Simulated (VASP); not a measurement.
Li4TmGe:

```xyz
6
Lattice="0.0000 3.4501 3.4501 3.4501 0.0000 3.4501 3.4501 3.4501 0.0000" Properties=species:S:1:pos:R:3 pbc="T T T"
Li    2.5999    4.3003    4.3003
Li    2.5999    2.5999    2.5999
Li    4.3003    2.5999    4.3003
Li    4.3003    4.3003    2.5999
Tm    0.0000    0.0000    0.0000
Ge    3.4501    3.4501    3.4501
```

The cell was built from a structure type or drawn by symmetry, and may not be a known phase.

* Program: VASP 6.6.1
* Task: relaxation of cell and atoms
* Functional: PBE
* Potentials or basis: VASP PAW PBE potentials, release 64 (Li_sv, Tm_3, Ge_d), 4f in core
* Cutoff: 750 eV
* k mesh: 4 × 4 × 4
* Occupations: gaussian, width 0.2 eV
* Spin: no spin polarisation

At the start: pressure 70.8 GPa; volume 13.69 Å³/atom.

Problem. Where does the relaxation end?

Solution. Over 10 steps the energy falls by 2985.2 meV/atom and the volume is 29.03 Å³/atom (+112.1 %); space group F-43m (No. 216, to 0.1 Å) before and after.

The path:
```tsv
step	energy change (eV)	largest force (eV/Å)	pressure (GPa)	volume (Å³)
1	0.0000	16.0080	70.77	82.14
2	-7.6844	8.4109	1.74	177.03
3	-15.3580	3.3867	11.55	121.24
4	-15.4091	3.1336	12.09	119.77
5	-15.4563	2.6974	13.07	117.33
6	-17.5105	0.8558	3.73	147.64
7	-17.8649	0.3351	0.90	165.68
8	-17.9061	0.1783	-0.04	173.92
9	-17.9073	0.1533	-0.20	175.44
10	-17.9113	0.0711	-0.01	174.17
```

Final structure:
```
Li Tm Ge
1.0
     0.00000    4.43252    4.43252
     4.43252    0.00000    4.43252
     4.43252    4.43252    0.00000
Li Tm Ge
4 1 1
Direct
  0.94318 0.35227 0.35227
  0.35227 0.35227 0.35227
  0.35227 0.94318 0.35227
  0.35227 0.35227 0.94318
  0.00000 0.00000 0.00000
  0.50000 0.50000 0.50000
```

Caveat: the k points lie up to 0.31 Å⁻¹ apart in the final cell, too coarse for converged energies and pressures of a metal; the electronic state changed during the relaxation; the volume moved by over 15 % at a fixed basis, so the end points are rough; the relaxation stopped at a loose force limit of 0.08 eV/Å, so its end isn't a converged minimum.

Timing: the PBE cell relaxation behind this (6 atoms in its input) took 5.2 min of wall time on one MPI rank of AMD EPYC 9R45 (Zen 5). The command was `mpirun -np 1 vasp_std > vasp.out`. The host was shared with other jobs.
